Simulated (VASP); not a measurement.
# Li2MnF4 (Cmcm) in VASP: further runs

Aim: see how the results for Li2MnF4 move with the level of theory and the settings. Levels: PBEsol+U, LDA+U. Tasks: electric field gradients.

Everything below comes from runs of VASP 6.6.1. Logs are shortened: lines on timing, memory, paths and dates and some standing lists are left out, and cuts for length are marked.

**1. The cell of the first run**

It takes space group Cmcm (No. 63, orthorhombic). Conventional cell: a = 2.976 Å, b = 9.657 Å, c = 9.902 Å, α = 90.00°, β = 90.00°, γ = 90.00°. Mn (site symmetry m2m) has 8 F at 2.13 to 2.73 Å within 2.8 Å. F (site symmetry m) has 3 Li at 2.01 to 2.19 Å and 2 Mn at 2.20 Å and 1 F at 2.61 Å within 2.7 Å. F (site symmetry m2m) has 2 Li at 2.05 Å and 2 Mn at 2.13 Å within 2.7 Å. F (site symmetry 2/m) has 4 Li at 2.00 Å and 2 Mn at 2.73 Å and 12 F at 2.85 to 2.98 Å within 3.0 Å. Within 2.7 Å of Li (site symmetry m) lie 6 F at 2.00 to 2.19 Å and 1 Li at 2.68 Å.

**2. Electric field gradients, PBEsol+U, collinear spin, ferromagnetic start**

Contents of INCAR:

```
ALGO = Normal
EDIFF = 1E-8
ENCUT = 520
GGA = PS
ISIF = 2
ISMEAR = -1
ISPIN = 2
KPAR = 4
LASPH = True
LCHARG = False
LDAU = True
LDAUJ = 0 0 0
LDAUL = 2 -1 -1
LDAUPRINT = 1
LDAUTYPE = 2
LDAUU = 3.9 0 0
LEFG = True
LMAXMIX = 4
LORBIT = 11
LREAL = False
LWAVE = False
MAGMOM = 5 5 0 0 0 0 0 0 0 0 0 0 0 0
NBANDS = 64
NELM = 150
PREC = Accurate
SIGMA = 0.02
```

Contents of KPOINTS:

```
k-points
0
Gamma
  8 8 3
```

Contents of POSCAR:

```
Li2MnF4
1.0
    1.4881830000     -4.8286630000      0.0000000000
    1.4881830000      4.8286630000      0.0000000000
    0.0000000000      0.0000000000      9.9017230000
Mn F Li
2 8 4
Direct
    0.1202448395      0.8797551605      0.7500000000
    0.8797551605      0.1202448395      0.2500000000
    0.2790404526      0.7209595474      0.3816877054
    0.2790404526      0.7209595474      0.1183122946
    0.4629625562      0.5370374438      0.7500000000
    0.7209595474      0.2790404526      0.8816877054
    0.7209595474      0.2790404526      0.6183122946
    0.5370374438      0.4629625562      0.2500000000
    0.0000000000      0.0000000000      0.5000000000
    0.0000000000      0.0000000000      0.0000000000
    0.3761992854      0.6238007146      0.9392430898
    0.3761992854      0.6238007146      0.5607569102
    0.6238007146      0.3761992854      0.0607569102
    0.6238007146      0.3761992854      0.4392430898
```

Potentials or basis: VASP PAW PBE potentials, release 64 (Mn_pv, F, Li_sv).

Run with:

```bash
cat potpaw_PBE.64/Mn_pv/POTCAR potpaw_PBE.64/F/POTCAR potpaw_PBE.64/Li_sv/POTCAR > POTCAR
mpirun -np 4 vasp_std > vasp.out
```

OUTCAR:

```text
EDIFF = 1E-8
   ENCUT = 520
   GGA = PS
   ISIF = 2
   ISMEAR = -1
   ISPIN = 2
   LASPH = True
   LORBIT = 11
   LREAL = False
   NELM = 150
   PREC = Accurate

 ion  position               nearest neighbor table
   1  0.120  0.880  0.750-   5 2.13   5 2.13   6 2.20   6 2.20   7 2.20   7 2.20
   2  0.880  0.120  0.250-   8 2.13   8 2.13   4 2.20   3 2.20   3 2.20   4 2.20
   3  0.279  0.721  0.382-  12 2.01  14 2.19  14 2.19   2 2.20   2 2.20
   4  0.279  0.721  0.118-  11 2.01  13 2.19  13 2.19   2 2.20   2 2.20
   5  0.463  0.537  0.750-  11 2.05  12 2.05   1 2.13   1 2.13
   6  0.721  0.279  0.882-  13 2.01  11 2.19  11 2.19   1 2.20   1 2.20
   7  0.721  0.279  0.618-  14 2.01  12 2.19  12 2.19   1 2.20   1 2.20
   8  0.537  0.463  0.250-  13 2.05  14 2.05   2 2.13   2 2.13
   9  0.000  0.000  0.500-  14 2.00  12 2.00  14 2.00  12 2.00
  10  0.000  0.000  0.000-  13 2.00  11 2.00  13 2.00  11 2.00
  11  0.376  0.624  0.939-  10 2.00  10 2.00   4 2.01   5 2.05   6 2.19   6 2.19
  12  0.376  0.624  0.561-   9 2.00   9 2.00   3 2.01   5 2.05   7 2.19   7 2.19
  13  0.624  0.376  0.061-  10 2.00  10 2.00   6 2.01   8 2.05   4 2.19   4 2.19
  14  0.624  0.376  0.439-   9 2.00   9 2.00   7 2.01   8 2.05   3 2.19   3 2.19

  LATTYP: Found a base centered orthorhombic cell.
 ALAT       =     2.9763660000
 B/A-ratio  =     3.2446701783
 C/A-ratio  =     3.3267827277

  Lattice vectors:

 A1 = (   1.4881830000,  -4.8286630000,   0.0000000000)
 A2 = (   1.4881830000,   4.8286630000,   0.0000000000)
 A3 = (   0.0000000000,   0.0000000000,   9.9017230000)

Analysis of symmetry for initial positions (statically):
=====================================================================
 Subroutine PRICEL returns:
 Original cell was already a primitive cell.

 Routine SETGRP: Setting up the symmetry group for a
 base centered orthorhombic supercell.

 Subroutine GETGRP returns: Found  8 space group operations
 (whereof  4 operations were pure point group operations)
 out of a pool of  8 trial point group operations.

The static configuration has the point symmetry C_2h.
 The point group associated with its full space group is D_2h.

Analysis of symmetry for dynamics (positions and initial velocities):
=====================================================================
 Subroutine PRICEL returns:
 Original cell was already a primitive cell.

 Routine SETGRP: Setting up the symmetry group for a
 base centered orthorhombic supercell.

 Subroutine GETGRP returns: Found  8 space group operations
 (whereof  4 operations were pure point group operations)
 out of a pool of  8 trial point group operations.

The dynamic configuration has the point symmetry C_2h.
 The point group associated with its full space group is D_2h.

Analysis of structural, dynamic, and magnetic symmetry:
=====================================================================
 Subroutine PRICEL returns:
 Original cell was already a primitive cell.

 Routine SETGRP: Setting up the symmetry group for a
 base centered orthorhombic supercell.

 Subroutine GETGRP returns: Found  8 space group operations
 (whereof  4 operations were pure point group operations)
 out of a pool of  8 trial point group operations.

The overall configuration has the point symmetry C_2h.
 The point group associated with its full space group is D_2h.

 Subroutine INISYM returns: Found  8 space group operations
 (whereof  4 operations are pure point group operations),
 and found     1 'primitive' translations

----------------------------------------------------------------------------------------

                                     Primitive cell

[... 3229 lines left out ...]
  --------------------------------------------------------------------------------------
  -------------------------------------------------------------------------------------
  Total       -3.7899318     -2.7754728     -3.5014989      0.0000000      0.0000000      0.0000000
  in kB      -42.6695416    -31.2480958    -39.4221739      0.0000000      0.0000000      0.0000000
  external PRESSURE =     -37.7799371 kB  Pullay stress =       0.0000000 kB

 VOLUME and BASIS-vectors are now :
 -----------------------------------------------------------------------------
  energy-cutoff  :      520.00
  volume of cell :      142.31
      direct lattice vectors                 reciprocal lattice vectors
     1.488183000 -4.828663000  0.000000000     0.335980185 -0.103548332  0.000000000
     1.488183000  4.828663000  0.000000000     0.335980185  0.103548332  0.000000000
     0.000000000  0.000000000  9.901723000     0.000000000  0.000000000  0.100992524

 POSITION                                       TOTAL-FORCE (eV/Angst)
 -----------------------------------------------------------------------------------
      1.48818      3.66742      7.42629         0.000000     -0.020043      0.000000
      1.48818     -3.66742      2.47543         0.000000      0.020043      0.000000
      1.48818      2.13388      3.77937         0.000000     -0.014576     -0.014750
      1.48818      2.13388      1.17150         0.000000     -0.014576      0.014750
      1.48818      0.35768      7.42629         0.000000     -0.008953      0.000000
      1.48818     -2.13388      8.73023         0.000000      0.014576     -0.014750
      1.48818     -2.13388      6.12236         0.000000      0.014576      0.014750
      1.48818     -0.35768      2.47543         0.000000      0.008953      0.000000
      0.00000      0.00000      4.95086         0.000000     -0.000000      0.000000
      0.00000      0.00000      0.00000         0.000000     -0.000000      0.000000
      1.48818      1.19558      9.30012         0.000000      0.008020      0.002511
      1.48818      1.19558      5.55246         0.000000      0.008020     -0.002511
      1.48818     -1.19558      0.60160         0.000000     -0.008020     -0.002511
      1.48818     -1.19558      4.34926         0.000000     -0.008020      0.002511
 -----------------------------------------------------------------------------------
    total drift:                               -0.000000      0.000000      0.000000

  FREE ENERGIE OF THE ION-ELECTRON SYSTEM (eV)
  ---------------------------------------------------
  free  energy   TOTEN  =       -77.9686552180 eV

  energy  without entropy=      -77.9686552180  energy(sigma->0) =      -77.96865522

 Electric field gradients (V/A^2)
---------------------------------------------------------------------
 ion       V_xx      V_yy      V_zz      V_xy      V_xz      V_yz
---------------------------------------------------------------------
   1     -30.841     2.929    27.912     0.000    -0.000     0.000
   2     -30.841     2.929    27.912     0.000    -0.000     0.000
   3      24.336   -15.131    -9.205     0.000    -0.000    29.978
   4      24.336   -15.131    -9.205     0.000    -0.000   -29.978
   5       4.245    20.106   -24.351     0.000    -0.000     0.000
   6      24.336   -15.131    -9.205     0.000     0.000   -29.978
   7      24.336   -15.131    -9.205    -0.000     0.000    29.978
   8       4.245    20.106   -24.351     0.000     0.000    -0.000
   9       5.743    -8.279     2.536    -0.000    -0.000    -0.780
  10       5.743    -8.279     2.536     0.000     0.000     0.780
  11      -0.285     0.343    -0.059    -0.000     0.000    -0.313
  12      -0.285     0.343    -0.059    -0.000    -0.000     0.313
  13      -0.285     0.343    -0.059    -0.000    -0.000    -0.313
  14      -0.285     0.343    -0.059    -0.000    -0.000     0.313
---------------------------------------------------------------------

 Electric field gradients after diagonalization (V/A^2)
 (convention: |V_zz| > |V_xx| > |V_yy|)
----------------------------------------------------------------------
 ion       V_xx      V_yy      V_zz     asymmetry (V_yy - V_xx)/ V_zz
----------------------------------------------------------------------
   1      27.912     2.929   -30.841       0.810
   2      27.912     2.929   -30.841       0.810
   3      24.336    17.956   -42.292       0.151
   4      24.336    17.956   -42.292       0.151
   5      20.106     4.245   -24.351       0.651
   6      24.336    17.956   -42.292       0.151
   7      24.336    17.956   -42.292       0.151
   8      20.106     4.245   -24.351       0.651
   9       5.743     2.592    -8.335       0.378
  10       5.743     2.592    -8.335       0.378
  11      -0.285    -0.230     0.515       0.107
  12      -0.285    -0.230     0.515       0.107
  13      -0.285    -0.230     0.515       0.107
  14      -0.285    -0.230     0.515       0.107
----------------------------------------------------------------------

           NMR quadrupolar parameters

 Cq : quadrupolar parameter    Cq=e*Q*V_zz/h
 eta: asymmetry parameters     (V_yy - V_xx)/ V_zz
 Q  : nuclear electric quadrupole moment in mb (millibarn)
----------------------------------------------------------------------
 ion       Cq(MHz)       eta       Q (mb)
----------------------------------------------------------------------
   1      -0.075       0.810       1.000
   2      -0.075       0.810       1.000
   3      -0.102       0.151       1.000
   4      -0.102       0.151       1.000
   5      -0.059       0.651       1.000
   6      -0.102       0.151       1.000
   7      -0.102       0.151       1.000
   8      -0.059       0.651       1.000
   9      -0.020       0.378       1.000
  10      -0.020       0.378       1.000
  11       0.001       0.107       1.000
  12       0.001       0.107       1.000
  13       0.001       0.107       1.000
  14       0.001       0.107       1.000
----------------------------------------------------------------------

 total charge

# of ion       s       p       d       tot
------------------------------------------
    1        0.162   6.139   4.932  11.233
    2        0.162   6.139   4.932  11.233
    3        1.730   4.360   0.000   6.091
    4        1.730   4.360   0.000   6.091
    5        1.731   4.363   0.000   6.094
    6        1.730   4.360   0.000   6.091
    7        1.730   4.360   0.000   6.091
    8        1.731   4.363   0.000   6.094
    9        1.728   4.368   0.000   6.095
   10        1.728   4.368   0.000   6.095
   11        2.012   0.044   0.000   2.056
   12        2.012   0.044   0.000   2.056
   13        2.012   0.044   0.000   2.056
   14        2.012   0.044   0.000   2.056
--------------------------------------------------
tot         22.210  47.358   9.864  79.431

 magnetization (x)

# of ion       s       p       d       tot
------------------------------------------
    1        0.022   0.021   4.627   4.670
    2        0.022   0.021   4.627   4.670
    3        0.003   0.030   0.000   0.033
    4        0.003   0.030   0.000   0.033
    5        0.004   0.037   0.000   0.041
    6        0.003   0.030   0.000   0.033
    7        0.003   0.030   0.000   0.033
    8        0.004   0.037   0.000   0.041
    9        0.001   0.009   0.000   0.010
   10        0.001   0.009   0.000   0.010
   11        0.000   0.000   0.000   0.000
   12        0.000   0.000   0.000   0.000
   13        0.000   0.000   0.000   0.000
   14        0.000   0.000   0.000   0.000
--------------------------------------------------
tot          0.067   0.255   9.254   9.576
```

It took 8.8 min on 4 MPI ranks of Intel Xeon Platinum 8375C at 2.90GHz (Ice Lake), shared host; peak memory 0.8 GiB.

What came out:

```
Free energy                                           : -77.9687 eV
Largest force                                         : 0.021 eV/Å
Band gap on the k mesh                                : 4.38 eV (least direct gap 4.46 eV)
Net moment                                            : 10.00 μB per cell
Site moments                                          : Mn +4.67; F +0.03, +0.04, +0.01 (each value once); Li +0.00 μB
Largest electric field gradient by atom               : Mn -30.8; F -42.3, -24.4, -8.3 (each value once); Li +0.5 V/Å²
Valence electrons inside the program's atomic spheres : Mn 11.23; F 6.09; Li 2.06
```

Forces in eV/Å, atoms in the order of the input:
```
Mn   0.000 -0.020  0.000
Mn   0.000  0.020  0.000
F    0.000 -0.015 -0.015
F    0.000 -0.015  0.015
F    0.000 -0.009  0.000
F    0.000  0.015 -0.015
F    0.000  0.015  0.015
F    0.000  0.009  0.000
F    0.000  0.000  0.000
F    0.000  0.000  0.000
Li   0.000  0.008  0.003
Li   0.000  0.008 -0.003
Li   0.000 -0.008 -0.003
Li   0.000 -0.008  0.003
```

Electric field gradients, principal values (V/Å²):
| atom | least | middle | greatest (by size) |
| --- | --- | --- | --- |
| 1 Mn | 2.929 | 27.912 | -30.841 |
| 2 Mn | 2.929 | 27.912 | -30.841 |
| 3 F | 17.956 | 24.336 | -42.292 |
| 4 F | 17.956 | 24.336 | -42.292 |
| 5 F | 4.245 | 20.106 | -24.351 |
| 6 F | 17.956 | 24.336 | -42.292 |
| 7 F | 17.956 | 24.336 | -42.292 |
| 8 F | 4.245 | 20.106 | -24.351 |
| 9 F | 2.592 | 5.743 | -8.335 |
| 10 F | 2.592 | 5.743 | -8.335 |
| 11 Li | -0.230 | -0.285 | 0.515 |
| 12 Li | -0.230 | -0.285 | 0.515 |
| 13 Li | -0.230 | -0.285 | 0.515 |
| 14 Li | -0.230 | -0.285 | 0.515 |

Eigenvalues of the final occupation matrices:
| site | spin | trace | eigenvalues |
| --- | --- | --- | --- |
| site 1 d | 1 | 4.79 | 0.95 0.95 0.95 0.97 0.98 |
| site 1 d | 2 | 0.16 | 0.02 0.02 0.02 0.04 0.06 |
| site 2 d | 1 | 4.79 | 0.95 0.95 0.95 0.97 0.98 |
| site 2 d | 2 | 0.16 | 0.02 0.02 0.02 0.04 0.06 |

Caveat: the cutoff is under 1.25 times the usual one of these potentials, so pressure, stress and relaxed cells hold a basis-set (Pulay) error; without QUAD_EFG the Cq values of the log hold for a quadrupole moment of 1 mb, not for the nuclei; the PAW data sets were made with another functional, which shifts forces and pressure a little; the run started ferromagnetic, and an antiferromagnetic order may lie lower in energy.

(Part 1 of 2 ends here.)
